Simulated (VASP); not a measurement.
# Li31O16 (a cell with a defect) (V_Li) in VASP: electric field gradients with PBEsol

Aim: the electric field gradients of Li31O16 (a cell with a defect) (V_Li) with PBEsol.

Program: VASP 6.6.1. These are calculated values, not measurements. Logs are shortened: lines on timing, memory, paths and dates and some standing lists are left out, and cuts for length are marked.

## (1) The cell of the first run

The cell holds a defect, 47 atoms: a = 7.933 Å, b = 7.933 Å, c = 7.933 Å, α = 109.47°, β = 109.47°, γ = 109.47°.

## (2) Electric field gradients, PBEsol, collinear spin, ferromagnetic start

Contents of INCAR:

```
SYSTEM = Li31O16
PREC = Accurate
ENCUT = 520
EDIFF = 1E-8
ISMEAR = -1
SIGMA = 0.01
LREAL = Auto
LASPH = .True.
NELM = 150
ALGO = Normal
ISIF = 2
LWAVE = .False.
LCHARG = .False.
ISPIN = 2
MAGMOM = 0 0 0 0 0 0 0 0 0 0 0 0 0 0 0 0 0 0 0 0 0 0 0 0 0 0 0 0 0 0 0 0.04 0.03 0.1 0.07 0.07 0.14 0.1 0.04 0.07 0.03 0.03 0.1 0.04 0.04 0.03 0.04
LORBIT = 11
NUPDOWN = 1.0
GGA = PS
LEFG = .True.
NBANDS = 128
```

Contents of KPOINTS:

```
Automatic mesh
0
Gamma
  1 1 1
  0.25 0.25 0.25
```

Contents of POSCAR:

```
Li31O16
1.0
   -4.5799670881      4.5799670881      4.5799670881
    4.5799670881     -4.5799670881      4.5799670881
    4.5799670881      4.5799670881     -4.5799670881
Li O
31 16
Direct
    0.0040508195     -0.0003122924      0.2541851240
    0.0039073312      0.2553947627     -0.0021264214
   -0.0061498629      0.5014246501      0.7462381186
   -0.0063593479      0.7463226675      0.5000424940
    0.2499623789      0.0003662103     -0.0002201361
    0.2498960312      0.2455384103      0.7460322566
    0.2498982179      0.7463047644      0.2437537164
    0.5061992781      0.0025531934      0.7563405155
    0.4958890082      0.2455493000      0.5000317581
    0.4960758097      0.5013983914      0.2439689441
    0.5060567809      0.7575749022      0.0022463899
    0.7496345650      0.0003757688      0.5001161502
    0.7477213837      0.2554080599      0.2540381659
    0.7506672068      0.5007293357      0.0008199222
    0.7521166566      0.7575910682      0.7562218886
   -0.0000781212     -0.0006924090      0.7502008987
    0.0181179668      0.2676558537      0.5002583610
    0.0238759974      0.4980191491      0.2740223068
   -0.0000054244      0.7493810122      0.0000660842
    0.2500560775     -0.0114679253      0.5002162340
    0.2500891023      0.2677149089      0.2683262309
    0.2500900439      0.4987605372     -0.0093828134
    0.2499807397      0.7246282296      0.7268185797
    0.5000186829     -0.0006951784      0.2500761145
    0.5000665730      0.2493784389      0.0002012270
    0.4824217304      0.4995157248      0.7325952509
    0.4766260062      0.7246002502      0.5001273313
    0.7596754771      0.0083505696      0.0098336797
    0.7500432542      0.2493850727      0.7502499721
    0.7404372282      0.4987509632      0.5002487636
    0.7498977475      0.7493695201      0.2501505888
    0.0034114043      0.0035965593      0.0036737671
    0.0000598594      0.2500966810      0.7466979448
   -0.0175849919      0.4998742895      0.5001199243
    0.0011465543      0.7479514520      0.2512830940
    0.2500095837     -0.0031855294      0.7491155207
    0.2500349811      0.2326696988      0.5001817617
    0.2499592067      0.4998764195      0.2325579633
    0.2500412871      0.7492945542     -0.0030397390
    0.4989447652     -0.0031857751      0.5001454759
    0.4965426049      0.2500775494      0.2502089708
    0.5000011146      0.5000446782     -0.0033837638
    0.5175145376      0.7674133446      0.7676817964
    0.7534970984      0.0035924655      0.2535558819
    0.7531998017      0.2523349671      0.0033552113
    0.7464912323      0.5000532896      0.7501777497
    0.7468240698      0.7492990583      0.5001991070
```

Potentials or basis: VASP PAW PBE potentials, release 64 (Li_sv, O).

On the command line:

```bash
> cat potpaw_PBE.64/Li_sv/POTCAR potpaw_PBE.64/O/POTCAR > POTCAR
> mpirun -np 1 vasp_std > vasp.out
```

OUTCAR:

```text
SYSTEM = Li31O16
   PREC = Accurate
   ENCUT = 520
   EDIFF = 1E-8
   ISMEAR = -1
   LREAL = Auto
   LASPH = .True.
   NELM = 150
   ISIF = 2
   ISPIN = 2
   LORBIT = 11
   NUPDOWN = 1.0
   GGA = PS

 ion  position               nearest neighbor table
   1  0.004  1.000  0.254-  37 1.92  35 1.98  32 2.00  44 2.00  28 2.28  19 2.29  31 2.29  21 2.30
                            17 2.30  20 2.31
   2  0.004  0.255  0.998-  38 1.92  33 1.97  45 2.00  32 2.01  29 2.27  22 2.28  16 2.29  18 2.30
                            28 2.31  21 2.32
   3  0.994  0.501  0.746-  34 1.92  46 1.97  39 2.00  33 2.01  19 2.27  30 2.28  29 2.29  23 2.30
                            22 2.31  17 2.32
   4  0.994  0.746  0.500-  34 1.93  47 1.97  35 2.00  36 2.00  31 2.28  16 2.28  20 2.28  30 2.29
                            18 2.32  23 2.32
   5  0.250  0.000  1.000-  41 1.97  32 1.97  36 1.98  39 1.98  16 2.28  25 2.28  19 2.30  24 2.30
                            21 2.45  23 2.51
   6  0.250  0.246  0.746-  37 1.92  36 1.98  33 2.00  42 2.00  22 2.28  16 2.29  25 2.29  17 2.29
                            26 2.30  20 2.30
   7  0.250  0.746  0.244-  38 1.93  39 1.97  35 2.00  40 2.00  19 2.28  24 2.28  20 2.29  22 2.29
                            18 2.32  27 2.32
   8  0.506  0.003  0.756-  43 1.93  45 1.97  40 2.00  36 2.00  29 2.28  25 2.28  20 2.28  28 2.30
                            27 2.32  23 2.32
   9  0.496  0.246  0.500-  37 1.92  40 1.98  41 2.00  46 2.00  30 2.28  24 2.29  29 2.29  21 2.29
[... 69 lines left out ...]
  46  0.746  0.500  0.750-  30 1.96   3 1.97  14 1.98  19 1.99   9 2.00  29 2.00  15 2.01  26 2.05

  47  0.747  0.749  0.500-   4 1.97  30 1.97  12 1.98  16 1.99  31 1.99  15 2.00  10 2.00  27 2.09

  LATTYP: Found a body centered cubic cell.
 ALAT       =     9.1599341762

  Lattice vectors:

 A1 = (  -4.5799670881,   4.5799670881,   4.5799670881)
 A2 = (   4.5799670881,  -4.5799670881,   4.5799670881)
 A3 = (   4.5799670881,   4.5799670881,  -4.5799670881)

Analysis of symmetry for initial positions (statically):
=====================================================================
 Subroutine PRICEL returns:
 Original cell was already a primitive cell.

 Routine SETGRP: Setting up the symmetry group for a
 body centered cubic supercell.

 Subroutine GETGRP returns: Found  1 space group operations
 (whereof  1 operations were pure point group operations)
 out of a pool of 48 trial point group operations.

The static configuration has the point symmetry C_1 .

Analysis of symmetry for dynamics (positions and initial velocities):
=====================================================================
 Subroutine PRICEL returns:
 Original cell was already a primitive cell.

 Routine SETGRP: Setting up the symmetry group for a
 body centered cubic supercell.

 Subroutine GETGRP returns: Found  1 space group operations
 (whereof  1 operations were pure point group operations)
 out of a pool of 48 trial point group operations.

The dynamic configuration has the point symmetry C_1 .

Analysis of structural, dynamic, and magnetic symmetry:
=====================================================================
 Subroutine PRICEL returns:
 Original cell was already a primitive cell.

 Routine SETGRP: Setting up the symmetry group for a
 body centered cubic supercell.

 Subroutine GETGRP returns: Found  1 space group operations
 (whereof  1 operations were pure point group operations)
 out of a pool of 48 trial point group operations.

The overall configuration has the point symmetry C_1 .

 Subroutine INISYM returns: Found  1 space group operations
 (whereof  1 operations are pure point group operations),
 and found     1 'primitive' translations

----------------------------------------------------------------------------------------

                                     Primitive cell

  volume of cell :     384.2794

  direct lattice vectors                    reciprocal lattice vectors
    -4.579967088  4.579967088  4.579967088     0.000000000  0.109171090  0.109171090
     4.579967088 -4.579967088  4.579967088     0.109171090  0.000000000  0.109171090
     4.579967088  4.579967088 -4.579967088     0.109171090  0.109171090  0.000000000

  length of vectors
[... 199 lines left out ...]
 cond. band min:       1.0701009839   @ k =   0.2500   0.2500   0.2500
 fundamental gap:      0.0170363857
 Fermi energy:         1.3563401500

 spin component 1

 k-point     1 :       0.2500    0.2500    0.2500
  band No.  band energies     occupation
      1     -41.0150      1.00000
      2     -41.0128      1.00000
      3     -41.0123      1.00000
      4     -40.9731      1.00000
      5     -40.9726      1.00000
      6     -40.9709      1.00000
[... 98 lines left out ...]
    105       8.2259      0.00000
    106       8.2396      0.00000
 Fermi energy:         1.0662516961

 spin component 2

 k-point     1 :       0.2500    0.2500    0.2500
  band No.  band energies     occupation
      1     -41.0160      1.00000
      2     -41.0138      1.00000
      3     -41.0133      1.00000
      4     -40.9742      1.00000
      5     -40.9736      1.00000
      6     -40.9719      1.00000
[... 98 lines left out ...]
    105       8.2371      0.00000
    106       8.2469      0.00000
 [bands above 106 left out]

------------------------ aborting loop because EDIFF is reached ----------------------------------------

  FORCE on cell =-STRESS in cart. coord.  units (eV):
  Direction    XX          YY          ZZ          XY          YZ          ZX
  --------------------------------------------------------------------------------------
  -------------------------------------------------------------------------------------
  Total        0.5464982      0.5641306      0.5572216      0.3851731      0.3764327     -0.4227352
  in kB        2.2785168      2.3520316      2.3232259      1.6059034      1.5694621     -1.7625113
  external PRESSURE =       2.3179248 kB  Pullay stress =       0.0000000 kB

 VOLUME and BASIS-vectors are now :
 -----------------------------------------------------------------------------
  energy-cutoff  :      520.00
  volume of cell :      384.28
      direct lattice vectors                 reciprocal lattice vectors
    -4.579967088  4.579967088  4.579967088     0.000000000  0.109171090  0.109171090
     4.579967088 -4.579967088  4.579967088     0.109171090  0.000000000  0.109171090
     4.579967088  4.579967088 -4.579967088     0.109171090  0.109171090  0.000000000

 POSITION                                       TOTAL-FORCE (eV/Angst)
 -----------------------------------------------------------------------------------
      5.72414     -3.39582      3.43293        -0.052150     -0.037431     -0.054412
      5.72203      3.41842     -3.38263        -0.059599     -0.012259     -0.083001
      1.16245      5.67304      3.43056         0.013990      0.082731     -0.061156
      1.15747      3.42289      5.67880         0.015679     -0.011922      0.019195
      3.43582      5.72210     -3.43246        -0.030720      0.038054     -0.032973
      3.39685      3.43676     -1.14773         0.039925      0.055058     -0.052557
[... 39 lines left out ...]
      2.30711      4.56447      2.27334        -0.010999     -0.035271      0.006754
      2.30223      2.27956      4.56130         0.013854     -0.016820     -0.042071
 -----------------------------------------------------------------------------------
    total drift:                                0.014541     -0.038378      0.044567

  FREE ENERGIE OF THE ION-ELECTRON SYSTEM (eV)
  ---------------------------------------------------
  free  energy   TOTEN  =      -230.2754444842 eV

  energy  without entropy=     -230.2585271660  energy(sigma->0) =     -230.26698583

 Electric field gradients (V/A^2)
---------------------------------------------------------------------
 ion       V_xx      V_yy      V_zz      V_xy      V_xz      V_yz
---------------------------------------------------------------------
   1       0.087    -0.173     0.086    -0.147     0.182    -0.146
   2       0.084     0.111    -0.195     0.036    -0.063    -0.128
   3       0.110    -0.192     0.082    -0.130    -0.039     0.065
   4       0.090     0.090    -0.180    -0.085    -0.062     0.064
   5      -0.795     0.396     0.398    -0.007    -0.008    -0.059
   6      -0.170     0.086     0.084    -0.144     0.151    -0.183
[... 39 lines left out ...]
  46       0.971     1.428    -2.398    -5.572     2.873     3.203
  47       0.734     0.916    -1.650    -4.310    -4.030     4.114
---------------------------------------------------------------------

 Electric field gradients after diagonalization (V/A^2)
 (convention: |V_zz| > |V_xx| > |V_yy|)
----------------------------------------------------------------------
 ion       V_xx      V_yy      V_zz     asymmetry (V_yy - V_xx)/ V_zz
----------------------------------------------------------------------
   1      -0.255    -0.095     0.350       0.456
   2       0.188     0.060    -0.248       0.519
   3       0.191     0.056    -0.247       0.549
   4       0.196     0.005    -0.201       0.946
   5       0.457     0.338    -0.795       0.149
   6      -0.254    -0.097     0.351       0.446
[... 39 lines left out ...]
  46       6.790     1.004    -7.794       0.742
  47      -4.942    -3.486     8.428       0.173
----------------------------------------------------------------------

           NMR quadrupolar parameters

 Cq : quadrupolar parameter    Cq=e*Q*V_zz/h
 eta: asymmetry parameters     (V_yy - V_xx)/ V_zz
 Q  : nuclear electric quadrupole moment in mb (millibarn)
----------------------------------------------------------------------
 ion       Cq(MHz)       eta       Q (mb)
----------------------------------------------------------------------
   1       0.001       0.456       1.000
   2      -0.001       0.519       1.000
   3      -0.001       0.549       1.000
   4      -0.000       0.946       1.000
   5      -0.002       0.149       1.000
   6       0.001       0.446       1.000
[... 39 lines left out ...]
  46      -0.019       0.742       1.000
  47       0.020       0.173       1.000
----------------------------------------------------------------------

 total charge

# of ion       s       p       d       tot
------------------------------------------
    1        2.038   0.101   0.000   2.139
    2        2.038   0.101   0.000   2.140
    3        2.038   0.101   0.000   2.139
    4        2.038   0.101   0.000   2.139
    5        2.036   0.095   0.000   2.132
    6        2.038   0.101   0.000   2.139
[... 39 lines left out ...]
   46        1.532   3.480   0.000   5.012
   47        1.532   3.477   0.000   5.009
--------------------------------------------------
tot         87.688  58.686   0.000 146.374

 magnetization (x)

# of ion       s       p       d       tot
------------------------------------------
    1       -0.000  -0.000   0.000  -0.001
    2       -0.000  -0.000   0.000  -0.001
    3       -0.000  -0.000   0.000  -0.001
    4       -0.000  -0.000   0.000  -0.001
    5       -0.000  -0.000   0.000  -0.000
    6       -0.000  -0.000   0.000  -0.001
[... 39 lines left out ...]
   46        0.000   0.029   0.000   0.030
   47        0.001   0.036   0.000   0.037
--------------------------------------------------
tot          0.003   0.815   0.000   0.818
```

Run time: 3.6 min. Hardware: 1 thread of AMD EPYC 9R45 (Zen 5), shared host; peak memory 0.63 GiB.

Results:

- Free energy: -230.2754 eV
- Largest force: 0.131 eV/Å
- Net moment: 1.00 μB per cell
- Site moments: Li -0.00; O +0.03, +0.09, +0.06, +0.12, +0.04 μB
- Valence electrons inside the program's atomic spheres: Li 2.14, 2.13, 2.12, 2.15; O 5.01, 5.02, 5.00

Forces in eV/Å, atoms in the order of the input:
```
Li  -0.052 -0.037 -0.054
Li  -0.060 -0.012 -0.083
Li   0.014  0.083 -0.061
Li   0.016 -0.012  0.019
Li  -0.031  0.038 -0.033
Li   0.040  0.055 -0.053
Li   0.021 -0.012  0.014
Li   0.015 -0.018  0.013
Li  -0.052  0.057  0.039
Li  -0.060  0.082  0.014
Li   0.015  0.062 -0.085
Li  -0.035  0.037 -0.029
Li  -0.083 -0.011 -0.061
Li  -0.034  0.022 -0.034
Li  -0.084  0.062  0.013
Li   0.025 -0.034  0.024
Li   0.030 -0.032 -0.041
Li   0.009 -0.102  0.009
Li   0.021 -0.029  0.029
Li  -0.030  0.028 -0.029
Li  -0.040 -0.031  0.029
Li  -0.032 -0.090  0.088
Li   0.097 -0.009  0.007
Li   0.021 -0.032  0.029
Li   0.028 -0.023  0.031
Li   0.032  0.038  0.032
Li   0.008 -0.009  0.097
Li   0.091  0.029  0.091
Li   0.027 -0.024  0.031
Li   0.088 -0.090 -0.031
Li   0.027 -0.030  0.022
O    0.032 -0.002 -0.009
O    0.004  0.007  0.036
O   -0.058  0.066  0.040
O   -0.005  0.035 -0.006
O   -0.034  0.004 -0.006
O    0.043 -0.041  0.042
O    0.039  0.066 -0.058
O   -0.040 -0.016  0.012
O   -0.006  0.006 -0.036
O    0.038  0.007  0.006
O    0.006 -0.032 -0.010
O   -0.063 -0.039 -0.062
O   -0.010 -0.001  0.033
O    0.018  0.039  0.017
O   -0.011 -0.035  0.007
O    0.014 -0.017 -0.042
```

Electric field gradients, principal values (V/Å²):
```tsv
atom	least	middle	greatest (by size)
1 Li	-0.095	-0.255	0.350
2 Li	0.060	0.188	-0.248
3 Li	0.056	0.191	-0.247
4 Li	0.005	0.196	-0.201
5 Li	0.338	0.457	-0.795
6 Li	-0.097	-0.254	0.351
7 Li	0.007	0.194	-0.201
8 Li	0.006	0.198	-0.203
9 Li	-0.098	-0.253	0.351
10 Li	0.057	0.189	-0.246
11 Li	0.059	0.189	-0.249
12 Li	0.337	0.457	-0.793
13 Li	0.058	0.190	-0.248
14 Li	0.359	0.435	-0.794
15 Li	0.059	0.188	-0.248
16 Li	0.063	0.077	-0.140
17 Li	-0.318	-0.597	0.915
18 Li	-0.556	-0.748	1.304
19 Li	0.069	0.074	-0.143
20 Li	-0.163	-0.175	0.338
21 Li	-0.322	-0.598	0.919
22 Li	0.026	0.080	-0.105
23 Li	-0.565	-0.731	1.296
24 Li	0.063	0.077	-0.140
25 Li	0.059	0.075	-0.134
26 Li	-0.303	-0.605	0.908
27 Li	-0.564	-0.733	1.298
28 Li	0.023	0.079	-0.102
29 Li	0.059	0.075	-0.134
30 Li	0.025	0.082	-0.107
31 Li	0.069	0.074	-0.143
32 O	0.643	7.259	-7.901
33 O	0.819	6.798	-7.617
34 O	-2.344	-9.317	11.661
35 O	-7.650	-11.382	19.032
36 O	-7.451	-11.359	18.810
37 O	-16.439	-16.987	33.426
38 O	-2.347	-9.178	11.525
39 O	-3.425	-4.902	8.326
40 O	-7.476	-11.355	18.831
41 O	0.748	6.875	-7.624
42 O	1.037	6.713	-7.749
43 O	-2.443	-10.178	12.620
44 O	0.683	7.258	-7.941
45 O	-3.903	-5.320	9.223
46 O	1.004	6.790	-7.794
47 O	-3.486	-4.942	8.428
```

Caveat: the k points lie up to 0.97 Å⁻¹ apart; the cutoff is under 1.25 times the usual one of these potentials, so pressure, stress and relaxed cells hold a basis-set (Pulay) error; without QUAD_EFG the Cq values of the log hold for a quadrupole moment of 1 mb, not for the nuclei; the PAW data sets were made with another functional, which shifts forces and pressure a little; the total moment is fixed, so each spin has its own Fermi level.
